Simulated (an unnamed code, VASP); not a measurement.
# NbN in two plane-wave programs

One calculation is typed for both programs; each brings its own data sets and cutoff. How far apart do they land? The cell comes out of the VASP series on this material, whose earlier steps may have relaxed, scaled or displaced it; both programs get it as it stands.

Method: plane waves, with VASP 6.6.1 beside it; relaxation of cell and atoms at PBEsol with D3(BJ), in the unnamed code.

## 1. Set-up

It takes space group P6_3/mmc (No. 194, hexagonal). The conventional cell has a = 2.936 Å, b = 2.936 Å, c = 5.465 Å, α = 90.00°, β = 90.00°, γ = 120.00°. Nearest to Nb lie 6 N at 2.18 Å. Nearest to N lie 6 Nb at 2.18 Å. Farther neighbours and most contacts between anions are not listed.

Structure file:

```cif
data_structure
_symmetry_space_group_name_H-M 'P6_3/mmc'
_symmetry_Int_Tables_number 194
_cell_length_a 2.9355
_cell_length_b 2.9355
_cell_length_c 5.4650
_cell_angle_alpha 90.000
_cell_angle_beta 90.000
_cell_angle_gamma 120.000
_cell_volume 40.78
loop_
_atom_site_label
_atom_site_type_symbol
_atom_site_symmetry_multiplicity
_atom_site_Wyckoff_symbol
_atom_site_fract_x
_atom_site_fract_y
_atom_site_fract_z
_atom_site_occupancy
Nb1 Nb 2 c 0.66667 0.33333 0.75000 1
N1 N 2 a 0.00000 0.00000 0.50000 1
```

## 2. The unnamed code: relaxation of cell and atoms, PBEsol with D3(BJ)

The unnamed code runs on its default PAW (the set named soft_2) files.

The relaxed volume is the usual yardstick between codes: its relative difference is about their pressure difference at one cell divided by the bulk modulus.

input.yaml

```yaml
crystal:
  lattice:
    - [2.9355369439, 0.0, 0.0]
    - [-1.467768472, 2.5422495672, 0.0]
    - [0.0, 0.0, 5.4650035858]
  atoms:
    - { symbol: Nb, position: [0.6666666667, 0.3333333333, 0.75] }
    - { symbol: Nb, position: [0.3333333333, 0.6666666667, 0.25] }
    - { symbol: "N", position: [0.0, 0.0, 0.5] }
    - { symbol: "N", position: [0.0, 0.0, 0.0] }
hamiltonian:
  xc: pbesol
  pseudopotentials: { kind: paw }
  dispersion: d3bj
kpoints:
  mp_grid: { grid: [14, 14, 6] }
scf:
  occupations: { method: methfessel_paxton, width: 0.15 }
relax:
  f_tol: 0.01
  max_steps: 60
  cell: { stress_tol: 0.05 }
output:
  forces: true
  stress: true
```

The run is started by

```sh
$ dft run input.yaml --threads 4 --pin off --max-ram 9216MiB --backend cpu --events-out ev --progress --plain --runs-dir out
```

Numbers of over 12 decimals in the logs are rounded to 6 here.

The log of the run:

```text
Engine: dft, aarch64-unknown-linux-gnu
Pseudopotentials: kind: paw
Pseudopotential: Nb, paw, valence charge 13, recommended cutoff 420 eV (normal), Nb.paw
Pseudopotential: N, paw, valence charge 5, recommended cutoff 420 eV (normal), N.paw
Functional definition: PBEsol
  exchange = pbesol_x
  correlation = pbesol_c
Crystal: 4 atoms, lattice volume = 40.785 Å³
Basis set: ecut = 420 eV, 799 PW (Γ), exchange–correlation on 40×40×80 points (8 copies of the dense FFT grid, shifted against one another)
Bands: 22, of which v1, the nominal top of the filled ones, is band 18 counted from 1 (17 counted from 0)
Symmetry: 24 space group operations
Space group: P63/mmc (ITA 194), of the structure as read, at distance tolerance 3.4e-5 Å
k-points: 96 of 1176
Non-local potential: Nb, projectors of the file, l = 0: 3, l = 1: 2, l = 2: 2, l = 3: 1
Non-local potential: N, projectors of the file, l = 0: 2, l = 1: 2, l = 2: 1
PAW form: soft (Blöchl's): semilocal exchange-correlation on the pseudo side does not see the compensation charge
PAW frozen core: Nb, regenerated for the run's functional, and the local potential with it (the file was generated under x = pbe(κ = 0.804, μ = 0.219515), c = pbe(β = 0.066725))
PAW frozen core: N, regenerated for the run's functional, and the local potential with it (the file was generated under x = pbe(κ = 0.804, μ = 0.219515), c = pbe(β = 0.066725))
PAW one-centre angular grid: Nb, 590 points (default); XC on 64 Gauss nodes
PAW one-centre angular grid: N, 110 points (default); XC on 64 Gauss nodes
Initial density: superposition of atomic densities (neutral atoms: chi_scale 0, normalization atom), corrected by the library's trained network
Initial wavefunctions: pseudopotential atomic-orbital guess
Functional: x = pbesol(κ = 0.804, μ = 0.123457), c = pbesol(β = 0.046)
SCF iter   1: F=—  HF=-9755.085656 eV  |F-HF|=—  |Δ(HF+E_count)|=         —  Δρ=1.74e-2  dr2=1.01e-1  ethr=1.77e-3  ⟨swp⟩=5.0  Hψ=9119  notcnv=0
preconditioner: auto → Kerker (q_TF=auto, 2.672 Å⁻¹)  [metal: Δε(μ)=0.032 eV  Ē_g=18.648 eV  σ=0.150 eV  W_gap=0.18  n_scr=10 (ndim 8)  ℏωp=32.9 eV  f_vac=0.000  D(μ)=0.98/eV (n_scr^D=2)]
SCF iter   2: F=—  HF=-9755.065197 eV  |F-HF|=—  |Δ(HF+E_count)|=   2.05e-2  S|Δr|=    0.00e0  Δρ=7.00e-3  dr2=9.80e-3  ethr=2.80e-4  ⟨swp⟩=1.4  Hψ=3050  notcnv=0
SCF iter   3: F=—  HF=-9755.064054 eV  |F-HF|=—  |Δ(HF+E_count)|=   1.14e-3  S|Δr|=    0.00e0  Δρ=3.33e-3  dr2=2.71e-3  ethr=2.72e-5  ⟨swp⟩=1.0  Hψ=2112  notcnv=0
SCF iter   4: F=—  HF=-9755.063467 eV  |F-HF|=—  |Δ(HF+E_count)|=   5.87e-4  S|Δr|=    0.00e0  Δρ=3.96e-4  dr2=4.99e-5  ethr=7.54e-6  ⟨swp⟩=2.6  Hψ=3152  notcnv=0
SCF iter   5: F=—  HF=-9755.063463 eV  |F-HF|=—  |Δ(HF+E_count)|=   3.65e-6  S|Δr|=    0.00e0  Δρ=6.91e-5  dr2=1.40e-6  ethr=1.39e-7  ⟨swp⟩=2.6  Hψ=3290  notcnv=0
SCF iter   6: F=-9755.063463 eV  HF=-9755.063463 eV  |F-HF|=3.28e-8  |Δ(HF+E_count)|=   4.13e-8  S|Δr|=    0.00e0  Δρ=1.23e-5  dr2=5.62e-8  ethr=2.78e-10  ⟨swp⟩=5.0  Hψ=8055  notcnv=0
SCF 1 converged in 6 iterations: F = -9755.063463 eV  dr2 = 5.62e-8
  greatest PAW one-centre occupation: 0.998 electrons in one spin orbital (limit 2), on the Nb atom at site 1 (counted from 0), in its partial waves of l = 0
relax step   1: F+E_penalty+E_count = -9755.06346323 eV  Δ(F+E_penalty+E_count) = +0.000e0 eV  max|allowed force component| = 5.551e-17 eV/Å  Δτ_max = 0.0000 Å  P = +0.504 GPa  Ω = 40.785 Å³  (6 SCF iters, dr2 threshold 1.00e-7 eV, accepted)
[...]
relax step   2: F+E_penalty+E_count = -9755.06332600 eV  Δ(F+E_penalty+E_count) = +1.372e-4 eV  max|allowed force component| = 1.503e-16 eV/Å  Δτ_max = 0.0000 Å  P = -0.176 GPa  Ω = 40.861 Å³  energy of the carried Pulay correction = -2.091e-4 eV  (4 SCF iters, dr2 threshold 4.00e-7 eV, accepted)
[...]
relax step   3: F+E_penalty+E_count = -9755.06339013 eV  Δ(F+E_penalty+E_count) = -6.413e-5 eV  max|allowed force component| = 3.701e-17 eV/Å  Δτ_max = 0.0000 Å  P = -0.015 GPa  Ω = 40.843 Å³  energy of the carried Pulay correction = -1.594e-4 eV  (3 SCF iters, dr2 threshold 1.45e-7 eV, accepted)
[...]
relax step   4: F+E_penalty+E_count = -9755.06339805 eV  Δ(F+E_penalty+E_count) = -7.921e-6 eV  max|allowed force component| = 7.401e-17 eV/Å  Δτ_max = 0.0000 Å  P = +0.001 GPa  Ω = 40.841 Å³  energy of the carried Pulay correction = -1.545e-4 eV  (2 SCF iters, dr2 threshold 2.55e-8 eV, accepted)
[...]
relax step   5: F+E_penalty+E_count = -9755.06352566 eV  Δ(F+E_penalty+E_count) = -1.276e-4 eV  max|allowed force component| = 7.864e-17 eV/Å  Δτ_max = 0.0000 Å  P = +0.007 GPa  Ω = 40.841 Å³  stress off target by 7.66e-3 GPa  SCF on the basis re-selected at this cell (its energy is not comparable with the rows above)  (4 SCF iters)
basis re-selected at this cell: Δ(F+E_penalty+E_count) = -1.276e-4 eV, ΔP = +0.006 GPa vs the last step (what re-selecting the basis moved, of the pressure what is left beyond the Pulay correction that the steps carried, after the strain that the cell walked since its last selection, with what the two solves' SCF thresholds leave and, on support functions, any second-order correction that the steps lacked; it is no m [...]
SCF converged after 4 iterations
Stability not checked: this state was not tested for a lower state beside it, because cold or Methfessel-Paxton smearing, or corrected tetrahedra, fill the levels in a way that the test cannot read (fill_not_monotonic; see scf.lower_state_search)
Free energy (F): -9755.063526 eV
Harris-Foulkes:  -9755.063526 eV  (|F-HF|=0.00e0)
Internal energy: -9755.063112 eV  (E = F + TS)
E sigma→0 (E₀):  -9755.063422 eV
Entropy (-TS):   -0.000414 eV (-0.103 meV/atom)
Fermi energy:    20.991046 eV
--- Per-component energies (eV) ---
  E_band       = 3.329559
  E_kinetic    = 1061.790096
  E_local      = -1395.054958  (includes V_loc(G=0)·N_el)
  E_nonlocal   = 330.635822
  E_hartree    = 422.135150
  E_xc         = -473.014125
  E_vxc        = -583.777739  (∫ρ·V_xc dr)
  E_paw        = -6279.592087  (= ΣΔE_a)
  E_vpaw       = -254.534171  (= ΣTr[D̂ρ^β])
  E_aug_tail   = 0.000207  (compensation charges beyond the density's cutoff)
  E_ewald      = -3420.424484
  E_disp       = -1.972349  (pairwise vdW)
  E_core_change = 0.433616  (= ΣΔE_core)
  E_smearing   = -0.000414  (= −TS)
  E_closure    = 0.000000  (closes the sum)
  Σ components = -9755.063526   (vs F -9755.063526, Δ=0.00e0)
--- Forces (eV/Å), atoms counted from 1 ---
  atom   1  Nb     0.00000000    -0.00000000     0.00000000
  atom   2  Nb     0.00000000     0.00000000    -0.00000000
  atom   3  N      0.00000000    -0.00000000     0.00000000
  atom   4  N     -0.00000000    -0.00000000    -0.00000000
  max |Σ_I F_I| component: 1.85e-17 eV/Å
--- Stress (GPa, compression-positive) ---
        0.006761       0.000000       0.000000
        0.000000       0.006761       0.000000
        0.000000       0.000000       0.007659
  P = ⅓ Tr σ = 0.0071 GPa (0.071 kbar)
--- Relaxed structure (4 steps of the walk, 4 accepted, 1 SCFs on fresh bases) ---
  F+E_penalty+E_count = -9755.06352566 eV   max|allowed force component| = 7.864e-17 eV/Å   (the final SCF, on the basis selected at the relaxed cell)
  cell:  # Å, volume = 40.8410 Å³
    - [2.936805, 2.887997302351251e-11, 0.0]
    - [-1.468402, 2.543347, 0.0]
    - [0.0, 0.0, 5.467838]
  atoms:
    - { symbol: Nb, position: [0.666667, 0.333333, 0.750000] }
    - { symbol: Nb, position: [0.333333, 0.666667, 0.25] }
    - { symbol: N, position: [0, 0, 0.5] }
    - { symbol: N, position: [0, 0, 0] }
```

It took 4.9 s on 4 threads of Arm Neoverse V2, shared host; peak memory 0.38 GiB; 17 s of CPU time.

## 3. VASP: relaxation of cell and atoms, PBEsol with D3(BJ)

The same cell, functional, mesh and smearing now go to VASP, with its own data sets and cutoff.

Lines of VASP's logs that name or quote its potential files are left out.

INCAR

```
SYSTEM = NbN
PREC = Accurate
ENCUT = 520
EDIFF = 1E-06
NELM = 100
ISMEAR = 1
SIGMA = 0.15
LREAL = .FALSE.
ALGO = Normal
GGA = PS
IVDW = 12
NBANDS = 24
LORBIT = 11
LWAVE = .FALSE.
LCHARG = .FALSE.
KPAR = 4
IBRION = 2
NSW = 50
ISIF = 3
EDIFFG = -0.004
```

POSCAR

```
NbN
1.0
    2.9355369439      0.0000000000      0.0000000000
   -1.4677684720      2.5422495672      0.0000000000
    0.0000000000      0.0000000000      5.4650035858
Nb N
2 2
Direct
    0.6666666667      0.3333333333      0.7500000000
    0.3333333333      0.6666666667      0.2500000000
    0.0000000000      0.0000000000      0.5000000000
    0.0000000000      0.0000000000      0.0000000000
```

KPOINTS

```
Automatic mesh
0
Gamma
14 14 6
0 0 0
```

The projector-augmented-wave data sets are Nb_sv and N (PBE family, release 64).

The run is started by

```sh
$ mpirun -np 4 vasp_std
```

The log of the run:

```text
[banner, memory and clock lines left out]
running    4 mpi-ranks, on    1 nodes
 distrk:  each k-point on    1 cores,    4 groups
 distr:  one band on    1 cores,    1 groups

 POSCAR found type information on POSCAR NbN
 POSCAR found :  2 types and       4 ions
|                                                                             |
|               ----> ADVICE to this user running VASP <----                  |
|                                                                             |
|     You enforced a specific xc type in the INCAR file but a different       |
|     [... a line on the potential file left out ...]
|     I HOPE YOU KNOW WHAT YOU ARE DOING!                                     |
|                                                                             |

 LDA part: xc-table for (Slater+PW92), standard interpolation
 POSCAR, INCAR and KPOINTS ok, starting setup
 FFT: planning ... GRIDC
 FFT: planning ... GRID_SOFT
 FFT: planning ... GRID
 WAVECAR not read
 entering main loop
       N       E                     dE             d eps       ncg     rms          rms(c)
DAV:   1     0.409160757995E+03    0.40916E+03   -0.20332E+04  4608   0.161E+03
DAV:   2    -0.148017496378E+02   -0.42396E+03   -0.41314E+03  5464   0.612E+02
DAV:   3    -0.485821551716E+02   -0.33780E+02   -0.33090E+02  8320   0.135E+02
DAV:   4    -0.502764465572E+02   -0.16943E+01   -0.16910E+01  6888   0.262E+01
DAV:   5    -0.503476791416E+02   -0.71233E-01   -0.71207E-01  7736   0.533E+00    0.185E+01
DAV:   6    -0.445104407699E+02    0.58372E+01   -0.32819E+01  6976   0.388E+01    0.630E+00
DAV:   7    -0.444091508527E+02    0.10129E+00   -0.24625E+00  7880   0.107E+01    0.410E+00
DAV:   8    -0.443922849167E+02    0.16866E-01   -0.30859E-01  6568   0.370E+00    0.970E-01
DAV:   9    -0.443888127044E+02    0.34722E-02   -0.65912E-02  8464   0.196E+00    0.487E-01
DAV:  10    -0.443888683913E+02   -0.55687E-04   -0.79617E-03  6664   0.866E-01    0.157E-01
DAV:  11    -0.443887948461E+02    0.73545E-04   -0.86094E-04  6480   0.277E-01    0.500E-02
DAV:  12    -0.443887922000E+02    0.26462E-05   -0.28900E-05  7424   0.510E-02    0.295E-02
DAV:  13    -0.443887916135E+02    0.58646E-06   -0.87246E-06  6648   0.372E-02
   1 F= -.46363336E+02 E0= -.46363210E+02  d E =-.463633E+02
[...]
2 F= -.46363296E+02 E0= -.46363165E+02  d E =0.401800E-04
[...]
3 F= -.46363332E+02 E0= -.46363204E+02  d E =0.386659E-05
[...]
4 F= -.46363334E+02 E0= -.46363207E+02  d E =0.169229E-05
[...]
5 F= -.46363335E+02 E0= -.46363208E+02  d E =0.950891E-06
 curvature:  -0.10 expect dE=-0.139E-05 dE for cont linesearch -0.139E-05
 ZBRENT: bisectioning
 opt :   0.0392  next Energy=   -46.363336 (dE= 0.218E-06)
 bond charge predicted
       N       E                     dE             d eps       ncg     rms          rms(c)
DAV:   1    -0.443888659877E+02    0.75071E-04   -0.77181E-06  5048   0.351E-02    0.433E-03
DAV:   2    -0.443888657004E+02    0.28724E-06   -0.70596E-07  2992   0.108E-02
   6 F= -.46363336E+02 E0= -.46363209E+02  d E =0.472356E-06
 curvature:  -0.05 expect dE=-0.231E-06 dE for cont linesearch -0.231E-06
 trial: gam= 0.00000 g(F)=  0.238E-47 g(S)=  0.427E-05 ort =-0.103E-04 (trialstep = 0.808E+00)
 search vector abs. value=  0.427E-05
 reached required accuracy - stopping structural energy minimisation
```

From OUTCAR (step 3):

```text
ion  position               nearest neighbor table
   1  0.667  0.333  0.750-   3 2.18   4 2.18   3 2.18   4 2.18   3 2.18   4 2.18
   2  0.333  0.667  0.250-   3 2.18   4 2.18   3 2.18   4 2.18   3 2.18   4 2.18
   3  0.000  0.000  0.500-   1 2.18   2 2.18   1 2.18   2 2.18   1 2.18   2 2.18
   4  0.000  0.000  0.000-   1 2.18   2 2.18   1 2.18   2 2.18   1 2.18   2 2.18

  LATTYP: Found a hexagonal cell.
 ALAT       =     2.9355369439
 C/A-ratio  =     1.8616708596

 Subroutine GETGRP returns: Found 24 space group operations
 (whereof 12 operations were pure point group operations)

The static configuration has the point symmetry D_3d.
 The point group associated with its full space group is D_6h.

 Found     96 irreducible k-points:

   k-points           NKPTS =     96   k-points in BZ     NKDIM =     96   number of bands    NBANDS=     24

   dimension x,y,z NGX =    24 NGY =   24 NGZ =   42
   dimension x,y,z NGXF=    48 NGYF=   48 NGZF=   84

   ENCUT  =  520.0 eV  38.22 Ry    6.18 a.u.   5.46  5.46 10.16*2*pi/ulx,y,z

   NELECT =      36.0000    total number of electrons

 k-points in reciprocal lattice and weights: Automatic mesh
   0.00000000  0.00000000  0.00000000       0.001
   0.07142857  0.00000000  0.00000000       0.005
   0.14285714  0.00000000  0.00000000       0.005
   0.21428571 -0.00000000  0.00000000       0.005
   0.28571429  0.00000000  0.00000000       0.005
   0.35714286 -0.00000000  0.00000000       0.005
   0.42857143 -0.00000000  0.00000000       0.005
   0.50000000  0.00000000  0.00000000       0.003
   0.07142857  0.07142857  0.00000000       0.005
[...]
0.28571429  0.28571429  0.50000000       0.005
   0.35714286  0.28571429  0.50000000       0.005

 Edisp (eV)   -1.97439

 average (electrostatic) potential at core
       1 -75.1973       2 -75.1973       3 -55.9532       4 -55.9532

 E-fermi :  14.1634

 k-point     1 :       0.0000    0.0000    0.0000
  band No.  band energies     occupation
    ...
     15       9.8407      2.00000
     16      11.0881      2.00000
     17      11.3119      2.00000
     18      12.9846      2.00000
     19      12.9846      2.00000
     20      14.3981     -0.04945
     21      14.3981     -0.04945
     22      14.8073     -0.00000
     23      16.7885     -0.00000
     24      17.8439      0.00000

 k-point     2 :       0.0714    0.0000    0.0000
  band No.  band energies     occupation
    ...
     15       9.6753      2.00000
     16      11.0641      2.00000
     17      11.2628      2.00000
     18      12.5029      2.00000
     19      13.1488      2.00000
     20      14.5922     -0.00040
     21      14.8772     -0.00000
     22      15.2908     -0.00000
     23      17.1476     -0.00000
     24      17.6724      0.00000

 k-point     3 :       0.1429    0.0000    0.0000
  band No.  band energies     occupation
    ...
     15       9.2482      2.00000
     16      10.7620      2.00000
     17      11.4902      2.00000
     18      11.9704      2.00000
     19      13.6314      2.00001
     20      15.0437     -0.00000
     21      15.9112     -0.00000
     22      16.0211     -0.00000
     23      17.1059     -0.00000
     24      17.7355      0.00000

 Edisp (eV)   -1.97447

  Total      -0.01090    -0.01090    -0.01081     0.00000     0.00000     0.00000
  in kB      -0.42819    -0.42819    -0.42446     0.00000     0.00000     0.00000
  external pressure =       -0.43 kB  Pullay stress =        0.00 kB

  energy-cutoff  :      520.00
  volume of cell :       40.79
      direct lattice vectors                 reciprocal lattice vectors
     2.935573227 -0.000000000  0.000000000     0.340648971  0.196673775  0.000000000
    -1.467786614  2.542280990 -0.000000000     0.000000000  0.393347551  0.000000000
     0.000000000  0.000000000  5.465071831     0.000000000  0.000000000  0.182980212

 POSITION                                       TOTAL-FORCE (eV/Angst)
 -----------------------------------------------------------------------------------
      1.46779      0.84743      4.09880        -0.000000      0.000000      0.000000
     -0.00000      1.69485      1.36627         0.000000      0.000000      0.000000
      0.00000      0.00000      2.73254         0.000000      0.000000      0.000000
      0.00000      0.00000     -0.00000         0.000000      0.000000      0.000000
 -----------------------------------------------------------------------------------
    total drift:                                0.000000     -0.000000      0.000000

  FREE ENERGIE OF THE ION-ELECTRON SYSTEM (eV)
  ---------------------------------------------------
  free  energy   TOTEN  =       -46.3633356285 eV

  energy  without entropy=      -46.3629544668  energy(sigma->0) =      -46.36320857

 reached required accuracy - stopping structural energy minimisation

 total charge
# of ion       s       p       d       tot
------------------------------------------
    1        2.161   6.078   2.494  10.734
    2        2.161   6.078   2.494  10.734
    3        1.230   2.530   0.000   3.760
    4        1.230   2.530   0.000   3.760
--------------------------------------------------
tot          6.783  17.216   4.988  28.987

[... 3 further parts left out ...]
```

CONTCAR:

```
NbN
   1.00000000000000
     2.9355732273341770   -0.0000000000000007    0.0000000000000000
    -1.4677866137170898    2.5422809895757355   -0.0000000000000000
     0.0000000000000000    0.0000000000000000    5.4650718309032111
  Nb              N
     2     2
Direct
     0.6666666667000030    0.3333333332999970    0.7500000000000000
     0.3333333332999970    0.6666666667000030    0.2500000000000000
     0.0000000000000000    0.0000000000000000    0.5000000000000000
     0.0000000000000000    0.0000000000000000    0.0000000000000000
```

## 4. Differences

Known differences besides the PAW data sets themselves: both relaxations stop at a tolerance, which leaves soft axes loose, and VASP keeps its plane-wave basis; the cutoff is 420 eV in the unnamed code and 520 eV in VASP; the unnamed code makes its cores anew for this functional, VASP keeps those of its PBE data sets; VASP leaves aspherical gradient terms in its spheres out (LASPH is not set), the unnamed code keeps them; the unnamed code adds a Pulay correction to the stress that steers its cell, VASP none. Total energies have different zeros and are not compared.

Compared:

| quantity | unnamed code | VASP | difference |
| --- | --- | --- | --- |
| volume (Å³) | 40.84 | 40.79 | +0.13 % |
| edge a after relaxation, in the typed setting (Å) | 2.937 | 2.936 | +0.04 % |
| edge c after relaxation, in the typed setting (Å) | 5.468 | 5.465 | +0.05 % |

The walks stopped with 0.01 GPa left in the unnamed code and -0.04 GPa in VASP; each walk ends within a tolerance, so the volume difference is uncertain by about these residues over the bulk modulus, most in soft cells.

## 5. Outcome

| Property | Result |
| --- | --- |
| difference in volume (relaxation of cell and atoms, PBEsol with D3(BJ)) | 0.13 % |

What this shows: The difference in volume is 0.13 % (relaxation of cell and atoms, PBEsol with D3(BJ)), within the 1.2 % picked in this series as the mark of a large difference, as far as the stopping tolerances let one tell. Differences of this kind measure data sets and numerical settings, not the functional's error against experiment.

[Lines on the potential files, build, host, timing and source positions are cut from VASP's logs without a mark.]

[Logs are printed without paths, hosts, clocks, repeated set-up lines and the standing remarks that a program may print on its own settings, such as how far it seeks lower states.]

[Hosts, paths, dates, database ids (printed as entryN), source tags and the programs' standing remarks are cut or masked in the printed files.]
